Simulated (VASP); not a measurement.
## CrTe: input slips in a relaxation and what they do

Aim: see how common mistakes in a VASP relaxation show up, on CrTe. The starting structure is a measured crystal structure from the Crystallography Open Database. The first relaxation on each setting starts from this cell expanded by 3 % in volume.

Main program and level: VASP 6.6.1; Kohn-Sham DFT with plane waves and PAW; PBEsol.

## 1. Starting point

It takes space group P6_3/mmc (No. 194, hexagonal). The conventional cell has a = 3.981 Å, b = 3.981 Å, c = 6.211 Å, α = 90.00°, β = 90.00°, γ = 120.00°. Nearest to Te lie 6 Cr at 2.77 Å. Nearest to Cr lie 6 Te at 2.77 Å and 2 Cr at 3.11 Å. Farther neighbours and most contacts between anions are not listed.

## 2. Reference relaxation

This run starts from the cell of an earlier relaxation, which isn't shown; the restart sets up the plane waves anew.

The input, INCAR:

```
SYSTEM = CrTe
PREC = Accurate
ENCUT = 450
EDIFF = 1E-06
NELM = 100
ISMEAR = 0
SIGMA = 0.05
LREAL = .FALSE.
ALGO = Normal
GGA = PS
NBANDS = 30
ISPIN = 2
MAGMOM = 0 0 3 3
LASPH = .TRUE.
LMAXMIX = 4
LORBIT = 11
LWAVE = .FALSE.
LCHARG = .FALSE.
KPAR = 8
IBRION = 2
NSW = 50
ISIF = 3
EDIFFG = -0.006
```

The input, POSCAR:

```
CrTe
1.0
    4.0307880647      0.0000000000      0.0000000000
   -2.0153940323      3.4907648612      0.0000000000
    0.0000000000      0.0000000000      5.9226956174
Te Cr
2 2
Direct
    0.6666666667      0.3333333333      0.7500000000
    0.3333333333      0.6666666667      0.2500000000
    0.0000000000      0.0000000000      0.5000000000
    0.0000000000      0.0000000000      0.0000000000
```

The input, KPOINTS:

```
Automatic mesh
0
Gamma
10 10 6
0 0 0
```

Potentials, in the order of the species: Te and Cr_pv (PBE family, release 64).

Started as:

```bash
$ mpirun -np 8 vasp_std
```

Log:

```text
[banner, memory and clock lines left out]
running    8 mpi-ranks, on    1 nodes
 distrk:  each k-point on    1 cores,    8 groups
 distr:  one band on    1 cores,    1 groups

 POSCAR found type information on POSCAR TeCr
 POSCAR found :  2 types and       4 ions
|                                                                             |
|           W    W    AA    RRRRR   N    N  II  N    N   GGGG   !!!           |
|           W    W   A  A   R    R  NN   N  II  NN   N  G    G  !!!           |
|           W    W  A    A  R    R  N N  N  II  N N  N  G       !!!           |
|           W WW W  AAAAAA  RRRRR   N  N N  II  N  N N  G  GGG   !            |
|           WW  WW  A    A  R   R   N   NN  II  N   NN  G    G                |
|           W    W  A    A  R    R  N    N  II  N    N   GGGG   !!!           |
|                                                                             |
|     For optimal performance we recommend to set                             |
|       NCORE = 2 up to number-of-cores-per-socket                            |
|     NCORE specifies how many cores store one orbital (NPAR=cpu/NCORE).      |
|     This setting can greatly improve the performance of VASP for DFT.       |
|     The default, NCORE=1 might be grossly inefficient on modern             |
|     multi-core architectures or massively parallel machines. Do your        |
|     Unfortunately you need to use the default for GW and RPA                |
|     calculations (for HF NCORE is supported but not extensively tested      |
|     yet).                                                                   |
|                                                                             |

|                                                                             |
|               ----> ADVICE to this user running VASP <----                  |
|                                                                             |
|     You enforced a specific xc type in the INCAR file but a different       |
|     [... a line on the potential file left out ...]
|     I HOPE YOU KNOW WHAT YOU ARE DOING!                                     |
|                                                                             |

 LDA part: xc-table for (Slater+PW92), standard interpolation
 POSCAR, INCAR and KPOINTS ok, starting setup
 FFT: planning ... GRIDC
 FFT: planning ... GRID_SOFT
 FFT: planning ... GRID
 WAVECAR not read
 entering main loop
       N       E                     dE             d eps       ncg     rms          rms(c)
DAV:   1     0.299001336281E+03    0.29900E+03   -0.16949E+04  7272   0.105E+03
DAV:   2    -0.120383677204E+02   -0.31104E+03   -0.29692E+03  6960   0.316E+02
DAV:   3    -0.279823138108E+02   -0.15944E+02   -0.15574E+02  8074   0.778E+01
DAV:   4    -0.283386133873E+02   -0.35630E+00   -0.35551E+00  7960   0.108E+01
DAV:   5    -0.283527058889E+02   -0.14093E-01   -0.14089E-01  9576   0.205E+00    0.138E+01
DAV:   6    -0.280617106689E+02    0.29100E+00   -0.11922E+01  7346   0.309E+01    0.125E+01
DAV:   7    -0.272919409665E+02    0.76977E+00   -0.30431E+00  7334   0.177E+01    0.486E+00
DAV:   8    -0.273134043449E+02   -0.21463E-01   -0.16994E-01  7864   0.178E+00    0.331E+00
DAV:   9    -0.273134817277E+02   -0.77383E-04   -0.23770E-02  8640   0.894E-01    0.119E+00
DAV:  10    -0.273156409598E+02   -0.21592E-02   -0.49831E-03  8708   0.491E-01    0.600E-01
DAV:  11    -0.273155848730E+02    0.56087E-04   -0.16307E-03  7966   0.198E-01    0.171E-01
DAV:  12    -0.273156750535E+02   -0.90180E-04   -0.26217E-04  7770   0.932E-02    0.715E-02
DAV:  13    -0.273156737827E+02    0.12708E-05   -0.19866E-05  8772   0.322E-02    0.168E-02
DAV:  14    -0.273156725931E+02    0.11897E-05   -0.28838E-06  6714   0.861E-03    0.768E-03
DAV:  15    -0.273156712518E+02    0.13413E-05   -0.71876E-07  4808   0.666E-03    0.251E-03
DAV:  16    -0.273156708822E+02    0.36961E-06   -0.74833E-08  4446   0.178E-03
   1 F= -.27315671E+02 E0= -.27313184E+02  d E =-.273157E+02  mag=     6.7467
[... from here on, the cycles between the ionic steps are left out ...]
   2 F= -.27315714E+02 E0= -.27313222E+02  d E =-.435434E-04  mag=     6.7370
   3 F= -.27315712E+02 E0= -.27313216E+02  d E =-.406963E-04  mag=     6.7325
   4 F= -.27315715E+02 E0= -.27313222E+02  d E =-.438888E-04  mag=     6.7353
   5 F= -.27315714E+02 E0= -.27313222E+02  d E =-.433378E-04  mag=     6.7366
   6 F= -.27315714E+02 E0= -.27313220E+02  d E =-.434897E-04  mag=     6.7368
   7 F= -.27315682E+02 E0= -.27313190E+02  d E =0.320320E-04  mag=     6.7273
   8 F= -.27315705E+02 E0= -.27313213E+02  d E =0.897553E-05  mag=     6.7315
   9 F= -.27315710E+02 E0= -.27313217E+02  d E =0.428289E-05  mag=     6.7333
  10 F= -.27315713E+02 E0= -.27313221E+02  d E =0.110268E-05  mag=     6.7351
  11 F= -.27315714E+02 E0= -.27313222E+02  d E =0.499380E-06  mag=     6.7359
 curvature:  -0.11 expect dE=-0.297E-05 dE for cont linesearch -0.125E-05
 ZBRENT: bisectioning
 opt :   0.0459  next Energy=   -27.315715 (dE=-0.479E-06)
 bond charge predicted
       N       E                     dE             d eps       ncg     rms          rms(c)
DAV:   1    -0.273157173306E+02   -0.36241E-05   -0.37486E-05  6960   0.583E-02    0.167E-02
DAV:   2    -0.273157150802E+02    0.22503E-05   -0.20108E-05  7332   0.431E-02    0.158E-02
DAV:   3    -0.273157139033E+02    0.11769E-05   -0.29241E-06  6192   0.171E-02    0.303E-03
DAV:   4    -0.273157140739E+02   -0.17055E-06   -0.28336E-07  3444   0.261E-03
  12 F= -.27315714E+02 E0= -.27313222E+02  d E =0.298077E-06  mag=     6.7363
 curvature:  -0.09 expect dE=-0.129E-05 dE for cont linesearch -0.217E-06
 trial: gam= 0.00000 g(F)=  0.464E-48 g(S)=  0.146E-04 ort =-0.134E-04 (trialstep = 0.779E+00)
 search vector abs. value=  0.146E-04
 reached required accuracy - stopping structural energy minimisation
```

Run time: 78 s. Hardware: 8 MPI ranks of Intel Xeon 6975P-C (Granite Rapids), shared host; peak memory 2.8 GiB.

Lines that name or quote the potential files are left out of all logs, and their timing lines are given in words.

Parts of OUTCAR (step 2):

```text
ion  position               nearest neighbor table
   1  0.667  0.333  0.750-   3 2.76   4 2.76   3 2.76   4 2.76   3 2.76   4 2.76
   2  0.333  0.667  0.250-   3 2.76   4 2.76   3 2.76   4 2.76   3 2.76   4 2.76
   3  0.000  0.000  0.500-   1 2.76   2 2.76   2 2.76   1 2.76   1 2.76   2 2.76   4 2.96   4 2.96

  LATTYP: Found a hexagonal cell.
 ALAT       =     4.0307880647
 C/A-ratio  =     1.4693641845

 Subroutine GETGRP returns: Found 24 space group operations
 (whereof 12 operations were pure point group operations)

The static configuration has the point symmetry D_3d.
 The point group associated with its full space group is D_6h.

 Found     56 irreducible k-points:

   k-points           NKPTS =     56   k-points in BZ     NKDIM =     56   number of bands    NBANDS=     30

   dimension x,y,z NGX =    28 NGY =   28 NGZ =   42
   dimension x,y,z NGXF=    56 NGYF=   56 NGZF=   84

   ENCUT  =  450.0 eV  33.07 Ry    5.75 a.u.   6.97  6.97 10.24*2*pi/ulx,y,z

   NELECT =      36.0000    total number of electrons

 k-points in reciprocal lattice and weights: Automatic mesh
   0.00000000  0.00000000  0.00000000       0.002
   0.10000000  0.00000000  0.00000000       0.010
   0.20000000  0.00000000  0.00000000       0.010
   0.30000000 -0.00000000  0.00000000       0.010
   0.40000000  0.00000000  0.00000000       0.010
   0.50000000  0.00000000  0.00000000       0.005
   0.10000000  0.10000000  0.00000000       0.010
   0.20000000  0.10000000  0.00000000       0.020
   0.30000000  0.10000000  0.00000000       0.020
[...]
0.40000000  0.20000000  0.50000000       0.010
   0.30000000  0.30000000  0.50000000       0.010

 average (electrostatic) potential at core
       1 -85.9867       2 -85.9867       3 -67.0931       4 -67.0931

 E-fermi :   8.9706

 spin component 1
 k-point     1 :       0.0000    0.0000    0.0000
  band No.  band energies     occupation
    ...
     17       7.7343      1.00000
     18       7.7343      1.00000
     19       7.9474      1.00000
     20       7.9474      1.00000
     21       8.9487      0.73200
     22       9.2641      0.00000
     23      11.0144      0.00000
     24      11.0144      0.00000
     25      11.0292      0.00000
     26      12.3233      0.00000
    ...

 k-point     2 :       0.1000    0.0000    0.0000
  band No.  band energies     occupation
    ...
     16       7.0409      1.00000
     17       7.5332      1.00000
     18       7.8255      1.00000
     19       7.8695      1.00000
     20       7.9452      1.00000
     21       9.2235      0.00000
     22       9.2989      0.00000
     23      10.1983      0.00000
     24      10.9037      0.00000
     25      11.9166      0.00000
    ...

 k-point     3 :       0.2000    0.0000    0.0000
  band No.  band energies     occupation
    ...
     16       7.1668      1.00000
     17       7.4113      1.00000
     18       7.7859      1.00000
     19       7.8264      1.00000
     20       7.9398      1.00000
     21       9.0774      0.00125
     22       9.4975      0.00000
     23       9.8378      0.00000
     24      10.8526      0.00000
     25      12.2325      0.00000
    ...

 k-point     4 :       0.3000   -0.0000    0.0000
  band No.  band energies     occupation
    ...
     17       7.3880      1.00000
     18       7.6289      1.00000
     19       7.7232      1.00000
     20       7.9341      1.00000
     21       8.7125      1.00000
     22       8.9739      0.46295
     23      10.0690      0.00000
     24      11.0004      0.00000
     25      12.1758      0.00000
     26      13.1859      0.00000
    ...

 k-point     5 :       0.4000    0.0000    0.0000
  band No.  band energies     occupation
    ...
     18       7.4854      1.00000
     19       7.6764      1.00000
     20       7.9314      1.00000
     21       8.1681      1.00000
     22       8.7376      1.00000
     23      10.0290      0.00000
     24      11.1791      0.00000
     25      12.1399      0.00000
     26      12.8069      0.00000
     27      13.2416      0.00000
    ...

 k-point     6 :       0.5000    0.0000    0.0000
  band No.  band energies     occupation
    ...
     18       7.5457      1.00000
     19       7.6484      1.00000
     20       7.8956      1.00000
     21       7.9315      1.00000
     22       8.6925      1.00000
     23       9.9961      0.00000
     24      11.2520      0.00000
     25      12.1573      0.00000
     26      12.5553      0.00000
     27      13.1494      0.00000
    ...

  Total        0.0237858      0.0237858     -0.0087695      0.0000000      0.0000000      0.0000000
  in kB        0.4580014      0.4580014     -0.1688585      0.0000000      0.0000000      0.0000000
  external PRESSURE =       0.2490481 kB  Pullay stress =       0.0000000 kB

  energy-cutoff  :      450.00
  volume of cell :       83.21
      direct lattice vectors                 reciprocal lattice vectors
     4.029415331 -0.000000000  0.000000000     0.248174963  0.143283882  0.000000000
    -2.014707665  3.489576039 -0.000000000     0.000000000  0.286567763  0.000000000
    -0.000000000  0.000000000  5.917610774     0.000000000  0.000000000  0.168987120

 POSITION                                       TOTAL-FORCE (eV/Angst)
 -----------------------------------------------------------------------------------
      2.01471      1.16319      4.43821        -0.000000      0.000000      0.000000
     -0.00000      2.32638      1.47940         0.000000      0.000000      0.000000
     -0.00000      0.00000      2.95881        -0.000000     -0.000000      0.000000
     -0.00000      0.00000      5.91761         0.000000     -0.000000      0.000000
 -----------------------------------------------------------------------------------
    total drift:                               -0.000000      0.000000      0.000000

  FREE ENERGIE OF THE ION-ELECTRON SYSTEM (eV)
  ---------------------------------------------------
  free  energy   TOTEN  =       -27.3157140739 eV

  energy  without entropy=      -27.3107294759  energy(sigma->0) =      -27.31322177

 reached required accuracy - stopping structural energy minimisation

 total charge
# of ion       s       p       d       tot
------------------------------------------
    1        1.350   2.036   0.069   3.455
    2        1.350   2.036   0.069   3.455
    3        0.244   6.203   4.223  10.670
    4        0.244   6.203   4.223  10.670
--------------------------------------------------
tot          3.189  16.477   8.584  28.250

 magnetization (x)
# of ion       s       p       d       tot
------------------------------------------
    1        0.003  -0.126   0.023  -0.099
    2        0.003  -0.126   0.023  -0.099
    3        0.038   0.035   3.119   3.191
    4        0.038   0.035   3.119   3.191
--------------------------------------------------
tot          0.082  -0.183   6.285   6.183

[... 6 further parts left out ...]
```

Logs of long relaxations may skip ionic steps without a mark.

The PAW data sets were made with PBE, which is usual practice but a small mismatch for other functionals. The run keeps the 24 symmetry operations of its start, so it cannot find a distortion of lower symmetry.

The reference relaxation ends at 20.802 Å³ an atom.

## 3. Relaxation with the cell held fixed (ISIF = 2)

A slip made on purpose: the cell held fixed (ISIF = 2). Against step 2 the input has ISIF = 2 (also changed: NELM).

INCAR, as its differences from that of step 2:

```diff
@@ -4,3 +4,3 @@
 EDIFF = 1E-06
-NELM = 100
+NELM = 60
 ISMEAR = 0
@@ -21,3 +21,3 @@
 NSW = 50
-ISIF = 3
+ISIF = 2
 EDIFFG = -0.006
```

The input, POSCAR:

```
CrTe
1.0
    4.0204184052      0.0000000000      0.0000000000
   -2.0102092026      3.4817844727      0.0000000000
    0.0000000000      0.0000000000      6.2724990491
Te Cr
2 2
Direct
    0.6666666667      0.3333333333      0.7500000000
    0.3333333333      0.6666666667      0.2500000000
    0.0000000000      0.0000000000      0.5000000000
    0.0000000000      0.0000000000      0.0000000000
```

KPOINTS is that of step 2.

Started as:

```bash
$ mpirun -np 8 vasp_std
```

Log:

```text
[banner, memory and clock lines left out]
running    8 mpi-ranks, on    1 nodes
[...]
[... a notice as in an earlier step ...]

 [... a notice as in an earlier step ...]

 LDA part: xc-table for (Slater+PW92), standard interpolation
 POSCAR, INCAR and KPOINTS ok, starting setup
[...]
entering main loop
       N       E                     dE             d eps       ncg     rms          rms(c)
DAV:   1     0.290578058642E+03    0.29058E+03   -0.17004E+04  7408   0.103E+03
DAV:   2    -0.123730977480E+02   -0.30295E+03   -0.28912E+03  7014   0.310E+02
DAV:   3    -0.278900709154E+02   -0.15517E+02   -0.15191E+02  7984   0.761E+01
DAV:   4    -0.282385409651E+02   -0.34847E+00   -0.34788E+00  8012   0.105E+01
[...]
DAV:  13    -0.272770997304E+02   -0.32707E-04   -0.91677E-05  8790   0.656E-02    0.245E-02
DAV:  14    -0.272771021378E+02   -0.24074E-05   -0.14824E-05  8086   0.184E-02    0.111E-02
DAV:  15    -0.272771019668E+02    0.17102E-06   -0.42902E-06  6168   0.150E-02
   1 F= -.27277102E+02 E0= -.27275255E+02  d E =-.272771E+02  mag=     7.3678
[...]
reached required accuracy - stopping structural energy minimisation
```

It took 19 s on 8 MPI ranks; peak memory 2.8 GiB.

OUTCAR, selected parts (step 3):

```text
  Total       -0.4518188     -0.4518188     -1.6055121      0.0000000     -0.0000000      0.0000000
  in kB       -8.2444402     -8.2444402    -29.2961412      0.0000000     -0.0000000      0.0000000
  external PRESSURE =     -15.2616739 kB  Pullay stress =       0.0000000 kB

 POSITION                                       TOTAL-FORCE (eV/Angst)
 -----------------------------------------------------------------------------------
      2.01021      1.16059      4.70437         0.000000     -0.000000      0.000000
     -0.00000      2.32119      1.56812        -0.000000      0.000000      0.000000
      0.00000      0.00000      3.13625        -0.000000      0.000000      0.000000
      0.00000      0.00000      0.00000        -0.000000      0.000000      0.000000
 -----------------------------------------------------------------------------------
    total drift:                                0.000000     -0.000000      0.000000

  FREE ENERGIE OF THE ION-ELECTRON SYSTEM (eV)
  ---------------------------------------------------
  free  energy   TOTEN  =       -27.2771019668 eV

  energy  without entropy=      -27.2734071782  energy(sigma->0) =      -27.27525457

 magnetization (x)
# of ion       s       p       d       tot
------------------------------------------
    1        0.007  -0.129   0.023  -0.099
    2        0.007  -0.129   0.023  -0.099
    3        0.042   0.034   3.380   3.456
    4        0.042   0.034   3.380   3.456
--------------------------------------------------
tot          0.098  -0.191   6.807   6.714

[... 2 parts as in an earlier step ...]

[... 2 further parts left out ...]
[key lines of the parts left out:]
E-fermi :   8.2999
```

With the cell held fixed (ISIF = 2) the cell ends at 21.951 Å³ an atom, +5.52 % from the reference, a by -0.2 % and c by +6.0 %.

(Part 1 of 2 ends here.)

[Lines on the potential files, build, host, timing and source positions are cut from VASP's logs without a mark.]

[Logs are printed without paths, hosts, clocks, repeated set-up lines and the standing remarks that a program may print on its own settings, such as how far it seeks lower states.]

[Hosts, paths, dates, database ids (printed as entryN), source tags and the programs' standing remarks are cut or masked in the printed files.]
